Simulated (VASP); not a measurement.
# YSe (I4/mmm) in VASP: single point with PBEsol

Aim: the single point of YSe with PBEsol.

All numbers are computed with VASP 6.6.1; they aren't measurements. Logs are shortened: lines on timing, memory, paths and dates and some standing lists are left out, and cuts for length are marked.

## Step 1: The cell of the first run

It takes space group I4/mmm (No. 139, tetragonal). Conventional cell: a = 4.000 Å, b = 4.000 Å, c = 5.940 Å, α = 90.00°, β = 90.00°, γ = 90.00°. Within 3.7 Å of Y (site symmetry 4/mmm) lie 6 Se at 2.83 to 2.97 Å. Se (site symmetry 4/mmm) has 6 Y at 2.83 to 2.97 Å within 3.7 Å.

## Step 2: Single point, PBEsol

The input, INCAR:

```
SYSTEM = YSe
PREC = Accurate ; ENCUT = 520
EDIFF = 1E-7 ; ISMEAR = 0
SIGMA = 0.15 ; LREAL = .FALSE.
LASPH = .TRUE. ; NELM = 100
ALGO = Normal ; ISIF = 2
LWAVE = .FALSE. ; LCHARG = .FALSE.
GGA = PS ; NBANDS = 16
```

The input, KPOINTS:

```
Automatic mesh
0
G
  16 16 16
  0 0 0
```

The input, POSCAR:

```
YSe
1.0
    0.0000000000      2.8286209221      2.9700519682
    2.8286209221      0.0000000000      2.9700519682
    2.8286209221      2.8286209221      0.0000000000
Y Se
1 1
Direct
    0.0000000000      0.0000000000      0.0000000000
    0.5000000000      0.5000000000      0.5000000000
```

Potentials or basis: VASP PAW PBE potentials, release 64 (Y_sv, Se).

Run with:

```
cat potpaw_PBE.64/Y_sv/POTCAR potpaw_PBE.64/Se/POTCAR > POTCAR
mpirun -np 1 vasp_std > vasp.out
```

OUTCAR:

```text
SYSTEM = YSe
   PREC = Accurate
   ENCUT = 520
   EDIFF = 1E-7
   ISMEAR = 0
   LREAL = .FALSE.
   LASPH = .TRUE.
   NELM = 100
   ISIF = 2
   GGA = PS

 ion  position               nearest neighbor table
   1  0.000  0.000  0.000-   2 2.83   2 2.83   2 2.83   2 2.83   2 2.97   2 2.97
   2  0.500  0.500  0.500-   1 2.83   1 2.83   1 2.83   1 2.83   1 2.97   1 2.97

  LATTYP: Found a body centered tetragonal cell.
 ALAT       =     4.0002740708
 C/A-ratio  =     1.4849242405

  Lattice vectors:

 A1 = (  -2.8286209221,   0.0000000000,   2.9700519682)
 A2 = (   2.8286209221,   0.0000000000,   2.9700519682)
 A3 = (   0.0000000000,   2.8286209221,  -2.9700519682)

Analysis of symmetry for initial positions (statically):
=====================================================================
 Subroutine PRICEL returns:
 Original cell was already a primitive cell.

 Routine SETGRP: Setting up the symmetry group for a
 body centered tetragonal supercell.

 Subroutine GETGRP returns: Found 16 space group operations
 (whereof 16 operations were pure point group operations)
 out of a pool of 16 trial point group operations.

The static configuration has the point symmetry D_4h.

Analysis of symmetry for dynamics (positions and initial velocities):
=====================================================================
 Subroutine PRICEL returns:
 Original cell was already a primitive cell.

 Routine SETGRP: Setting up the symmetry group for a
 body centered tetragonal supercell.

 Subroutine GETGRP returns: Found 16 space group operations
 (whereof 16 operations were pure point group operations)
 out of a pool of 16 trial point group operations.

The dynamic configuration has the point symmetry D_4h.

 Subroutine INISYM returns: Found 16 space group operations
 (whereof 16 operations are pure point group operations),
 and found     1 'primitive' translations

----------------------------------------------------------------------------------------

                                     Primitive cell

  volume of cell :      47.5273

  direct lattice vectors                    reciprocal lattice vectors
     0.000000000  2.828620922  2.970051968    -0.176764584  0.176764584  0.168347223
     2.828620922  0.000000000  2.970051968     0.176764584 -0.176764584  0.168347223
     2.828620922  2.828620922  0.000000000     0.176764584  0.176764584 -0.168347223

  length of vectors
     4.101500337  4.101500337  4.000274071     0.301383848  0.301383848  0.301383848

  position of ions in fractional coordinates (direct lattice)
     0.000000000  0.000000000  0.000000000
     0.500000000  0.500000000  0.500000000

  ion indices of the primitive-cell ions
   primitive index   ion index
                 1           1
                 2           2

----------------------------------------------------------------------------------------

 KPOINTS: Automatic mesh

Automatic generation of k-mesh.
 Grid dimensions read from file:
 generate k-points for:   16   16   16

 Generating k-lattice:

  Cartesian coordinates                     Fractional coordinates (reciprocal lattice)
    -0.011047786  0.011047786  0.010521701     0.062500000  0.000000000  0.000000000
     0.011047786 -0.011047786  0.010521701     0.000000000  0.062500000  0.000000000
     0.011047786  0.011047786 -0.010521701     0.000000000  0.000000000  0.062500000

  Length of vectors
     0.018836490  0.018836490  0.018836490

  Shift w.r.t. Gamma in fractional coordinates (k-lattice)
     0.000000000  0.000000000  0.000000000

 Subroutine IBZKPT returns following result:
 ===========================================

 Found    349 irreducible k-points:

 Following reciprocal coordinates:
            Coordinates               Weight
  0.000000  0.000000  0.000000      1.000000
  0.062500  0.000000  0.000000      8.000000
  0.125000  0.000000  0.000000      8.000000
  0.187500 -0.000000  0.000000      8.000000
  0.250000  0.000000  0.000000      8.000000
  0.312500  0.000000  0.000000      8.000000
[... 16 lines left out ...]
 -0.125000  0.062500  0.000000      8.000000
 -0.062500  0.062500  0.000000      4.000000
 [... further k-points ...]
   k-points           NKPTS =    349   k-points in BZ     NKDIM =    349   number of bands    NBANDS=     16
   number of dos      NEDOS =    301   number of ions     NIONS =      2
   total plane-waves  NPLWV =  30720
   dimension x,y,z NGX =    32 NGY =   32 NGZ =   30
   dimension x,y,z NGXF=    64 NGYF=   64 NGZF=   60
   ions per type =               1   1
   NGX,Y,Z   is equivalent  to a cutoff of  12.97, 12.97, 12.47 a.u.
   NGXF,Y,Z  is equivalent  to a cutoff of  25.94, 25.94, 24.94 a.u.
 SYSTEM =  YSe
   PREC   = accura    normal or accurate (medium, high low for compatibility)
   ISTART =      0    job   : 0-new  1-cont  2-samecut
   ICHARG =      2    charge: 1-file 2-atom 10-const
   ISPIN  =      1    spin polarized calculation?
   LNONCOLLINEAR =      F non collinear calculations
   LSORBIT =      F    spin-orbit coupling
   LASPH  =      T    aspherical Exc in radial PAW
   ENCUT  =  520.0 eV  38.22 Ry    6.18 a.u.   7.63  7.63  7.44*2*pi/ulx,y,z
   NELM   =    100;   NELMIN=  2; NELMDL= -5     # of ELM steps
   EDIFF  = 0.1E-06   stopping-criterion for ELM
   LREAL  =      F    real-space projection
   EDIFFG = 0.1E-05   stopping-criterion for IOM
   NSW    =      0    number of steps for IOM
   IBRION =     -1    ionic relax: 0-MD 1-quasi-New 2-CG
   NFREE  =      0    steps in history (QN), initial steepest desc. (CG)
   ISIF   =      2    stress and relaxation
   ISYM   =      2    0-nonsym 1-usesym 2-fastsym
   POTIM  = 0.5000    time-step for ionic-motion
   TEBEG  =    0.0;   TEEND  =   0.0 temperature during run
   PSTRESS=    0.0 pullay stress
   NELECT =      17.0000    total number of electrons
   NUPDOWN=      -1.0000    fix difference up-down
   EMIN   =  10.00;   EMAX   =-10.00  energy-range for DOS
   EFERMI =   0.00;   METHOD = LEGACY
   ISMEAR =     0;   SIGMA  =   0.15  broadening in eV -4-tet -1-fermi 0-gaus
   EFERMI_NEDOS =   21; number of points for ismear=-14 and -15
   IALGO  =     38    algorithm
   IMIX   =      4    mixing-type and parameters
     AMIX     =   0.40;   BMIX     =  1.00
     AMIX_MAG =   1.60;   BMIX_MAG =  1.00
  volume/ion in A,a.u.               =      23.76       160.37
  Fermi-wavevector in a.u.,A,eV,Ry     =   1.162099  2.196050 18.374329  1.350475
  Thomas-Fermi vector in A             =   2.298664
   LORBIT       =      0    0 simple, 1 ext, 2 COOP (PROOUT), +10 PAW based schemes
   GGA     = PS    functional components
   LHFCALC =     F    Hartree Fock is set to
   AEXX    =    0.0000 exact exchange contribution
   IVDW    =     0    specifies the selected vdW correction
   LEPSILON=     F    determine dielectric tensor
   LRPA    =     F    only Hartree local field effects (RPA)
 non-spin polarized calculation
 Gauss-broadening in eV      SIGMA  =   0.15
  energy-cutoff  :      520.00
  volume of cell :       47.53
 maximum number of plane-waves:      1299
   NGX = 15   NGY = 15   NGZ = 15

 number of electron      17.0000001 magnetization

 Free energy of the ion-electron system (eV)
  ---------------------------------------------------
  ext. energy  EPLUGINS =         0.00000000
  ---------------------------------------------------
  free energy    TOTEN  =       -14.34249617 eV

  energy without entropy =      -14.33077544  energy(sigma->0) =      -14.33663581

 E-fermi :   5.8363     XC(G=0): -10.3158

 val. band max:        5.8254700587   @ k =  -0.1250   0.1875   0.0625
 cond. band min:       5.8394474917   @ k =  -0.3750   0.3750   0.1250
 fundamental gap:      0.0139774330
 Fermi energy:         5.8363053338

 k-point     1 :       0.0000    0.0000    0.0000
  band No.  band energies     occupation
      1     -37.7365      2.00000
      2     -17.7277      2.00000
      3     -17.7245      2.00000
      4     -17.7245      2.00000
      5      -9.3052      2.00000
      6       2.7710      2.00000
[... 8 lines left out ...]
     15      11.9616      0.00000
     16      17.5909      0.00000

 k-point     2 :       0.0625    0.0000    0.0000
  band No.  band energies     occupation
      1     -37.7359      2.00000
      2     -17.7369      2.00000
      3     -17.7277      2.00000
      4     -17.7247      2.00000
      5      -9.2688      2.00000
      6       2.5385      2.00000
[... 8 lines left out ...]
     15      12.1240      0.00000
     16      16.9316      0.00000

 k-point     3 :       0.1250    0.0000    0.0000
  band No.  band energies     occupation
      1     -37.7342      2.00000
      2     -17.7690      2.00000
      3     -17.7309      2.00000
      4     -17.7255      2.00000
      5      -9.1636      2.00000
      6       1.9088      2.00000
[... 8 lines left out ...]
     15      12.5602      0.00000
     16      15.9038      0.00000

 k-point     4 :       0.1875   -0.0000    0.0000
  band No.  band energies     occupation
      1     -37.7316      2.00000
      2     -17.8164      2.00000
      3     -17.7355      2.00000
      4     -17.7266      2.00000
      5      -9.0024      2.00000
      6       1.1784      2.00000
[... 8 lines left out ...]
     15      13.0327      0.00000
     16      15.0919      0.00000
[... 324 lines left out ...]
 k-point    22 :      -0.1875    0.0625    0.0000
  band No.  band energies     occupation
      1     -37.7300      2.00000
      2     -17.8439      2.00000
      3     -17.7450      2.00000
      4     -17.7228      2.00000
      5      -8.8952      2.00000
      6       0.8132      2.00000
[... 8 lines left out ...]
     15      13.1642      0.00000
     16      14.7755      0.00000

 k-point    23 :      -0.1250    0.0625    0.0000
  band No.  band energies     occupation
      1     -37.7327      2.00000
      2     -17.7941      2.00000
      3     -17.7387      2.00000
      4     -17.7224      2.00000
      5      -9.0707      2.00000
      6       1.4904      2.00000
[... 8 lines left out ...]
     15      12.8645      0.00000
     16      15.6571      0.00000

 k-point    24 :      -0.0625    0.0625    0.0000
  band No.  band energies     occupation
      1     -37.7348      2.00000
      2     -17.7560      2.00000
      3     -17.7331      2.00000
      4     -17.7231      2.00000
      5      -9.2006      2.00000
      6       2.1338      2.00000
[... 8 lines left out ...]
     15      12.3957      0.00000
     16      16.4166      0.00000

 [... further k-points ...]

------------------------ aborting loop because EDIFF is reached ----------------------------------------

  FORCE on cell =-STRESS in cart. coord.  units (eV):
  Direction    XX          YY          ZZ          XY          YZ          ZX
  --------------------------------------------------------------------------------------
  -------------------------------------------------------------------------------------
  Total        0.1790709      0.1790709     -2.1077177      0.0000000      0.0000000      0.0000000
  in kB        6.0365955      6.0365955    -71.0525192      0.0000000      0.0000000      0.0000000
  external PRESSURE =     -19.6597761 kB  Pullay stress =       0.0000000 kB

 VOLUME and BASIS-vectors are now :
 -----------------------------------------------------------------------------
  energy-cutoff  :      520.00
  volume of cell :       47.53
      direct lattice vectors                 reciprocal lattice vectors
     0.000000000  2.828620922  2.970051968    -0.176764584  0.176764584  0.168347223
     2.828620922  0.000000000  2.970051968     0.176764584 -0.176764584  0.168347223
     2.828620922  2.828620922  0.000000000     0.176764584  0.176764584 -0.168347223

 POSITION                                       TOTAL-FORCE (eV/Angst)
 -----------------------------------------------------------------------------------
      0.00000      0.00000      0.00000         0.000000     -0.000000      0.000000
      2.82862      2.82862      2.97005        -0.000000      0.000000     -0.000000
 -----------------------------------------------------------------------------------
    total drift:                                0.000000     -0.000000     -0.000000

  FREE ENERGIE OF THE ION-ELECTRON SYSTEM (eV)
  ---------------------------------------------------
  free  energy   TOTEN  =       -14.3424961704 eV

  energy  without entropy=      -14.3307754412  energy(sigma->0) =      -14.33663581
```

It took 5.3 min on 1 thread of AMD EPYC 7R43 (Zen 3), shared host; peak memory 0.41 GiB.

Results:

```yaml
Free_energy: -14.3425 eV
Pressure: -2.0 GPa
Band_gap_on_the_k_mesh: zero (an odd number of electrons rules out a gap without spin polarisation)
```

Caveat: the stress differs along the axes, from -7 to 1 GPa; the PAW data sets were made with another functional, which shifts forces and pressure a little; an odd number of electrons without spin polarisation forces a metal; a magnetic or distorted state may lie lower.
